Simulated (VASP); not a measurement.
# CaY (C2/m) in VASP: single point with r2SCAN

Aim: the single point of CaY with r2SCAN.

All numbers are computed with VASP 6.6.1; they aren't measurements. Logs are shortened: lines on timing, memory, paths and dates and some standing lists are left out, and cuts for length are marked.

### Step 1. The cell of the first run

The structure is monoclinic, space group C2/m (No. 12). Conventional cell: a = 3.980 Å, b = 5.906 Å, c = 6.217 Å, α = 90.00°, β = 90.28°, γ = 90.00°. Within 4.7 Å of Ca (site symmetry 2/m) lie 6 Ca at 3.56 to 3.98 Å and 8 Y at 3.68 to 4.29 Å. Within 4.7 Å of Y (site symmetry 2/m) lie 6 Y at 3.56 to 3.98 Å and 8 Ca at 3.68 to 4.29 Å.

### Step 2. Single point, r2SCAN

POSCAR

```
CaY
1.0
    1.9898431610     -2.9528054558      0.0000000000
    1.9898431610      2.9528054558      0.0000000000
   -0.0304135425      0.0000000000      6.2173336150
Ca Y
1 1
Direct
    0.0000000000      0.0000000000      0.0000000000
    0.5000000000      0.5000000000      0.5000000000
```

INCAR.step1

```
SYSTEM = CaY
PREC = Accurate ; ENCUT = 520
ISMEAR = 0 ; SIGMA = 0.05
LREAL = .False. ; LASPH = .True.
NELM = 60 ; NBANDS = 18
GGA = PE ; ALGO = Normal
EDIFF = 1E-4 ; LWAVE = .True.
LCHARG = .False.
```

INCAR.step2

```
SYSTEM = CaY
PREC = Accurate ; ENCUT = 520
EDIFF = 1E-6 ; ISMEAR = 0
SIGMA = 0.05 ; LREAL = .False.
LASPH = .True. ; NELM = 60
ALGO = Normal ; ISIF = 2
LWAVE = .False. ; LCHARG = .True.
METAGGA = R2SCAN ; LMIXTAU = .True.
LELF = .True. ; LVHAR = .True.
NBANDS = 18 ; ISTART = 1
```

KPOINTS

```
regular mesh
0
Gamma
  8 8 4
  0 0 0
```

Potentials or basis: VASP PAW PBE potentials, release 64 (Ca_sv, Y_sv).

On the command line:

```console
cat potpaw_PBE.64/Ca_sv/POTCAR potpaw_PBE.64/Y_sv/POTCAR > POTCAR
cp INCAR.step1 INCAR
mpirun -np 1 vasp_std > vasp.out
cp INCAR.step2 INCAR
mpirun -np 1 vasp_std > vasp.out
```

OUTCAR:

```text
SYSTEM = CaY
   PREC = Accurate
   ENCUT = 520
   EDIFF = 1E-6
   ISMEAR = 0
   LREAL = .False.
   LASPH = .True.
   NELM = 60
   ISIF = 2
   METAGGA = R2SCAN
   ISTART = 1

 ion  position               nearest neighbor table
   1  0.000  0.000  0.000-   2 3.68   2 3.68   2 3.70   2 3.70
   2  0.500  0.500  0.500-   1 3.68   1 3.68   1 3.70   1 3.70

  LATTYP: Found a base centered monoclinic cell.
 ALAT       =     3.9796863220
 B/A-ratio  =     1.4839387916
 C/A-ratio  =     1.5622859439
 COS(beta)  =    -0.0048916755

  Lattice vectors:

 A1 = (   1.9898431610,  -2.9528054558,   0.0000000000)
 A2 = (   1.9898431610,   2.9528054558,   0.0000000000)
 A3 = (  -0.0304135425,   0.0000000000,   6.2173336150)

Analysis of symmetry for initial positions (statically):
=====================================================================
 Subroutine PRICEL returns:
 Original cell was already a primitive cell.

 Routine SETGRP: Setting up the symmetry group for a
 base centered monoclinic supercell.

 Subroutine GETGRP returns: Found  4 space group operations
 (whereof  4 operations were pure point group operations)
 out of a pool of  4 trial point group operations.

The static configuration has the point symmetry C_2h.

Analysis of symmetry for dynamics (positions and initial velocities):
=====================================================================
 Subroutine PRICEL returns:
 Original cell was already a primitive cell.

 Routine SETGRP: Setting up the symmetry group for a
 base centered monoclinic supercell.

 Subroutine GETGRP returns: Found  4 space group operations
 (whereof  4 operations were pure point group operations)
 out of a pool of  4 trial point group operations.

The dynamic configuration has the point symmetry C_2h.

 Subroutine INISYM returns: Found  4 space group operations
 (whereof  4 operations are pure point group operations),
 and found     1 'primitive' translations

----------------------------------------------------------------------------------------

                                     Primitive cell

  volume of cell :      73.0614

  direct lattice vectors                    reciprocal lattice vectors
     1.989843161 -2.952805456  0.000000000     0.251276085 -0.169330492  0.001229176
     1.989843161  2.952805456  0.000000000     0.251276085  0.169330492  0.001229176
    -0.030413543  0.000000000  6.217333615     0.000000000  0.000000000  0.160840653

  length of vectors
     3.560693172  3.560693172  6.217408002     0.303008246  0.303008246  0.160840653

  position of ions in fractional coordinates (direct lattice)
     0.000000000  0.000000000  0.000000000
     0.500000000  0.500000000  0.500000000

  ion indices of the primitive-cell ions
   primitive index   ion index
                 1           1
                 2           2

----------------------------------------------------------------------------------------

 KPOINTS: regular mesh

Automatic generation of k-mesh.
 Grid dimensions read from file:
 generate k-points for:    8    8    4

 Generating k-lattice:

  Cartesian coordinates                     Fractional coordinates (reciprocal lattice)
     0.031409511 -0.021166311  0.000153647     0.125000000 -0.000000000  0.000000000
     0.031409511  0.021166311  0.000153647    -0.000000000  0.125000000  0.000000000
     0.000000000  0.000000000  0.040210163     0.000000000  0.000000000  0.250000000

  Length of vectors
     0.037876031  0.037876031  0.040210163

  Shift w.r.t. Gamma in fractional coordinates (k-lattice)
     0.000000000  0.000000000  0.000000000

 Subroutine IBZKPT returns following result:
 ===========================================

 Found     78 irreducible k-points:

 Following reciprocal coordinates:
            Coordinates               Weight
  0.000000  0.000000  0.000000      1.000000
  0.125000  0.000000  0.000000      4.000000
  0.250000  0.000000  0.000000      4.000000
  0.375000  0.000000  0.000000      4.000000
  0.500000  0.000000  0.000000      2.000000
  0.125000  0.125000  0.000000      2.000000
[... 16 lines left out ...]
  0.125000  0.000000  0.250000      4.000000
  0.250000  0.000000  0.250000      4.000000
 [... further k-points ...]
   k-points           NKPTS =     78   k-points in BZ     NKDIM =     78   number of bands    NBANDS=     18
   number of dos      NEDOS =    301   number of ions     NIONS =      2
   total plane-waves  NPLWV =  37632
   dimension x,y,z NGX =    28 NGY =   28 NGZ =   48
   dimension x,y,z NGXF=    56 NGYF=   56 NGZF=   96
   ions per type =               1   1
   NGX,Y,Z   is equivalent  to a cutoff of  13.07, 13.07, 12.83 a.u.
   NGXF,Y,Z  is equivalent  to a cutoff of  26.15, 26.15, 25.67 a.u.
 SYSTEM =  CaY
   PREC   = accura    normal or accurate (medium, high low for compatibility)
   ISTART =      1    job   : 0-new  1-cont  2-samecut
   ICHARG =      0    charge: 1-file 2-atom 10-const
   ISPIN  =      1    spin polarized calculation?
   LNONCOLLINEAR =      F non collinear calculations
   LSORBIT =      F    spin-orbit coupling
   LASPH  =      T    aspherical Exc in radial PAW
   ENCUT  =  520.0 eV  38.22 Ry    6.18 a.u.   6.62  6.62 11.56*2*pi/ulx,y,z
   NELM   =     60;   NELMIN=  2; NELMDL=  0     # of ELM steps
   EDIFF  = 0.1E-05   stopping-criterion for ELM
   LREAL  =      F    real-space projection
   EDIFFG = 0.1E-04   stopping-criterion for IOM
   NSW    =      0    number of steps for IOM
   IBRION =     -1    ionic relax: 0-MD 1-quasi-New 2-CG
   NFREE  =      0    steps in history (QN), initial steepest desc. (CG)
   ISIF   =      2    stress and relaxation
   ISYM   =      2    0-nonsym 1-usesym 2-fastsym
   POTIM  = 0.5000    time-step for ionic-motion
   TEBEG  =    0.0;   TEEND  =   0.0 temperature during run
   PSTRESS=    0.0 pullay stress
   NELECT =      21.0000    total number of electrons
   NUPDOWN=      -1.0000    fix difference up-down
   EMIN   =  10.00;   EMAX   =-10.00  energy-range for DOS
   EFERMI =   0.00;   METHOD = LEGACY
   ISMEAR =     0;   SIGMA  =   0.05  broadening in eV -4-tet -1-fermi 0-gaus
   EFERMI_NEDOS =   21; number of points for ismear=-14 and -15
   IALGO  =     38    algorithm
   IMIX   =      4    mixing-type and parameters
     AMIX     =   0.40;   BMIX     =  1.00
     AMIX_MAG =   1.60;   BMIX_MAG =  1.00
  volume/ion in A,a.u.               =      36.53       246.52
  Fermi-wavevector in a.u.,A,eV,Ry     =   1.080402  2.041663 15.881647  1.167268
  Thomas-Fermi vector in A             =   2.216392
   LORBIT       =      0    0 simple, 1 ext, 2 COOP (PROOUT), +10 PAW based schemes
   METAGGA = R2SCAN    functional components
   LHFCALC =     F    Hartree Fock is set to
   AEXX    =    0.0000 exact exchange contribution
   IVDW    =     0    specifies the selected vdW correction
   LEPSILON=     F    determine dielectric tensor
   LRPA    =     F    only Hartree local field effects (RPA)
 non-spin polarized calculation
 Gauss-broadening in eV      SIGMA  =   0.05
  energy-cutoff  :      520.00
  volume of cell :       73.06
 maximum number of plane-waves:      1989
 NGX is ok and might be reduce to    28
   NGX = 13   NGY = 13   NGZ = 23

 number of electron      21.0000001 magnetization

 Free energy of the ion-electron system (eV)
  ---------------------------------------------------
  ext. energy  EPLUGINS =         0.00000000
  ---------------------------------------------------
  free energy    TOTEN  =       -27.02247824 eV

  energy without entropy =      -27.01993678  energy(sigma->0) =      -27.02120751

 E-fermi :   2.6982     XC(G=0):  -9.1621

 val. band max:        2.6629644374   @ k =  -0.3750   0.3750   0.5000
 cond. band min:       2.7060125960   @ k =   0.3750   0.2500   0.5000
 fundamental gap:      0.0430481585
 Fermi energy:         2.6982356355

 k-point     1 :       0.0000    0.0000    0.0000
  band No.  band energies     occupation
      1     -42.1292      2.00000
      2     -40.6468      2.00000
      3     -21.4878      2.00000
      4     -21.2420      2.00000
      5     -21.2324      2.00000
      6     -20.7153      2.00000
[... 10 lines left out ...]
     17       6.4274      0.00000
     18       6.6194      0.00000

 k-point     2 :       0.1250    0.0000    0.0000
  band No.  band energies     occupation
      1     -42.1248      2.00000
      2     -40.6439      2.00000
      3     -21.4777      2.00000
      4     -21.2899      2.00000
      5     -21.2409      2.00000
      6     -20.7369      2.00000
[... 10 lines left out ...]
     17       6.2551      0.00000
     18       6.6259      0.00000

 k-point     3 :       0.2500    0.0000    0.0000
  band No.  band energies     occupation
      1     -42.1142      2.00000
      2     -40.6369      2.00000
      3     -21.4531      2.00000
      4     -21.4140      2.00000
      5     -21.2508      2.00000
      6     -20.8063      2.00000
[... 10 lines left out ...]
     17       6.1686      0.00000
     18       6.9181      0.00000

 k-point     4 :       0.3750    0.0000    0.0000
  band No.  band energies     occupation
      1     -42.1035      2.00000
      2     -40.6299      2.00000
      3     -21.5357      2.00000
      4     -21.4278      2.00000
      5     -21.2603      2.00000
      6     -20.8800      2.00000
[... 10 lines left out ...]
     17       6.8044      0.00000
     18       6.8928      0.00000

 k-point     5 :       0.5000    0.0000    0.0000
  band No.  band energies     occupation
      1     -42.0991      2.00000
      2     -40.6270      2.00000
      3     -21.5853      2.00000
      4     -21.4172      2.00000
      5     -21.2642      2.00000
      6     -20.9106      2.00000
[... 10 lines left out ...]
     17       6.9985      0.00000
     18       7.5274      0.00000

 k-point     6 :       0.1250    0.1250    0.0000
  band No.  band energies     occupation
      1     -42.1191      2.00000
      2     -40.6402      2.00000
      3     -21.4618      2.00000
      4     -21.3202      2.00000
      5     -21.2878      2.00000
      6     -20.7655      2.00000
[... 10 lines left out ...]
     17       6.2668      0.00000
     18       7.0190      0.00000

 k-point     7 :       0.2500    0.1250    0.0000
  band No.  band energies     occupation
      1     -42.1085      2.00000
      2     -40.6332      2.00000
      3     -21.4374      2.00000
      4     -21.4294      2.00000
      5     -21.3117      2.00000
      6     -20.8226      2.00000
[... 10 lines left out ...]
     17       6.7180      0.00000
     18       7.0278      0.00000

 k-point     8 :       0.3750    0.1250    0.0000
  band No.  band energies     occupation
      1     -42.0991      2.00000
      2     -40.6271      2.00000
      3     -21.5395      2.00000
      4     -21.4175      2.00000
      5     -21.3126      2.00000
      6     -20.8830      2.00000
[... 10 lines left out ...]
     17       6.9448      0.00000
     18       7.0168      0.00000
[... 229 lines left out ...]
     17       6.6862      0.00000
     18       7.5731      0.00000

 k-point    20 :      -0.3750    0.3750    0.0000
  band No.  band energies     occupation
      1     -42.0883      2.00000
      2     -40.6199      2.00000
      3     -21.5809      2.00000
      4     -21.4173      2.00000
      5     -21.3664      2.00000
      6     -20.8802      2.00000
[... 10 lines left out ...]
     17       6.5540      0.00000
     18       7.2747      0.00000

 k-point    21 :       0.5000    0.5000    0.0000
  band No.  band energies     occupation
      1     -42.0812      2.00000
      2     -40.6153      2.00000
      3     -21.6384      2.00000
      4     -21.4056      2.00000
      5     -21.3871      2.00000
      6     -20.9150      2.00000
[... 10 lines left out ...]
     17       7.2601      0.00000
     18       7.6151      0.00000

 k-point    22 :       0.0000    0.0000    0.2500
  band No.  band energies     occupation
      1     -42.1291      2.00000
      2     -40.6468      2.00000
      3     -21.4765      2.00000
      4     -21.2410      2.00000
      5     -21.2324      2.00000
      6     -20.7197      2.00000
[... 10 lines left out ...]
     17       6.3955      0.00000
     18       6.5717      0.00000

 k-point    23 :       0.1250    0.0000    0.2500
  band No.  band energies     occupation
      1     -42.1247      2.00000
      2     -40.6440      2.00000
      3     -21.4685      2.00000
      4     -21.2902      2.00000
      5     -21.2407      2.00000
      6     -20.7386      2.00000
[... 10 lines left out ...]
     17       6.2797      0.00000
     18       6.6406      0.00000

 k-point    24 :       0.2500    0.0000    0.2500
  band No.  band energies     occupation
      1     -42.1141      2.00000
      2     -40.6370      2.00000
      3     -21.4499      2.00000
      4     -21.4158      2.00000
      5     -21.2514      2.00000
      6     -20.8042      2.00000
[... 10 lines left out ...]
     17       6.2902      0.00000
     18       6.8696      0.00000

 [... further k-points ...]
[... 5 lines left out ...]
  --------------------------------------------------------------------------------------
  -------------------------------------------------------------------------------------
  Total        0.2978639      0.0265820     -0.2467286      0.0000000      0.0000000      0.0344000
  in kB        6.5319166      0.5829228     -5.4105592      0.0000000      0.0000000      0.7543637
  external PRESSURE =       0.5680934 kB  Pullay stress =       0.0000000 kB

 VOLUME and BASIS-vectors are now :
 -----------------------------------------------------------------------------
  energy-cutoff  :      520.00
  volume of cell :       73.06
      direct lattice vectors                 reciprocal lattice vectors
     1.989843161 -2.952805456  0.000000000     0.251276085 -0.169330492  0.001229176
     1.989843161  2.952805456  0.000000000     0.251276085  0.169330492  0.001229176
    -0.030413543  0.000000000  6.217333615     0.000000000  0.000000000  0.160840653

 POSITION                                       TOTAL-FORCE (eV/Angst)
 -----------------------------------------------------------------------------------
      0.00000      0.00000      0.00000        -0.000000     -0.000000      0.000000
      1.97464      0.00000      3.10867         0.000000      0.000000      0.000000
 -----------------------------------------------------------------------------------
    total drift:                                0.000000      0.000000      0.000000

  FREE ENERGIE OF THE ION-ELECTRON SYSTEM (eV)
  ---------------------------------------------------
  free  energy   TOTEN  =       -27.0224782449 eV

  energy  without entropy=      -27.0199367841  energy(sigma->0) =      -27.02120751
```

Wall time 4.8 min (1 thread of AMD EPYC 9R45 (Zen 5), shared host); peak memory 0.26 GiB.

What came out:

* Free energy: -27.0225 eV
* Pressure: 0.1 GPa
* Band gap on the k mesh: zero (an odd number of electrons rules out a gap without spin polarisation)

Caveat: the PAW data sets were made with another functional, which shifts forces and pressure a little.

The gap in the log of VASP goes by the Fermi energy; the results here count the filled bands.